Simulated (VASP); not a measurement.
A run of VASP 6.6.1 is set up as follows.

INCAR

```
SYSTEM = Si
PREC = Accurate
ENCUT = 520
EDIFF = 1E-6
ISMEAR = 0
SIGMA = 0.15
LREAL = .False.
LASPH = .True.
NELM = 60
ALGO = Normal
ISIF = 2
LWAVE = .False.
LCHARG = .False.
GGA = PE
IVDW = 12
NBANDS = 8
```

KPOINTS

```
regular mesh
0
Gamma
  32 32 32
  0 0 0
```

The input POSCAR:

```
Si
1.0
   -1.6417502657      1.6417502657      1.2744121828
    1.6417502657     -1.6417502657      1.2744121828
    1.6417502657      1.6417502657     -1.2744121828
Si
1
Direct
    0.0000000000      0.0000000000      0.0000000000
```

Potentials or basis: VASP PAW PBE potentials, release 64 (Si).

The run is started by

```sh
$ cat potpaw_PBE.64/Si/POTCAR > POTCAR
$ mpirun -np 1 vasp_std > vasp.out
```

(1) Estimate the band gap on the k mesh.

(2) What does it give for the pressure?

(3) Estimate the dispersion energy per atom.

Results:

(1) zero (band 2 reaches 20.22 eV, above the bottom of band 3 at 7.16 eV).

(2) 0.3 GPa.

(3) -0.453 eV.

Caveat: pairwise dispersion overbinds metals, which lowers pressure and volume.

The PBE+D3(BJ) single point behind this took 4.7 min of wall time on one MPI rank of AMD EPYC 7R43 (Zen 3). The host was shared with other jobs.
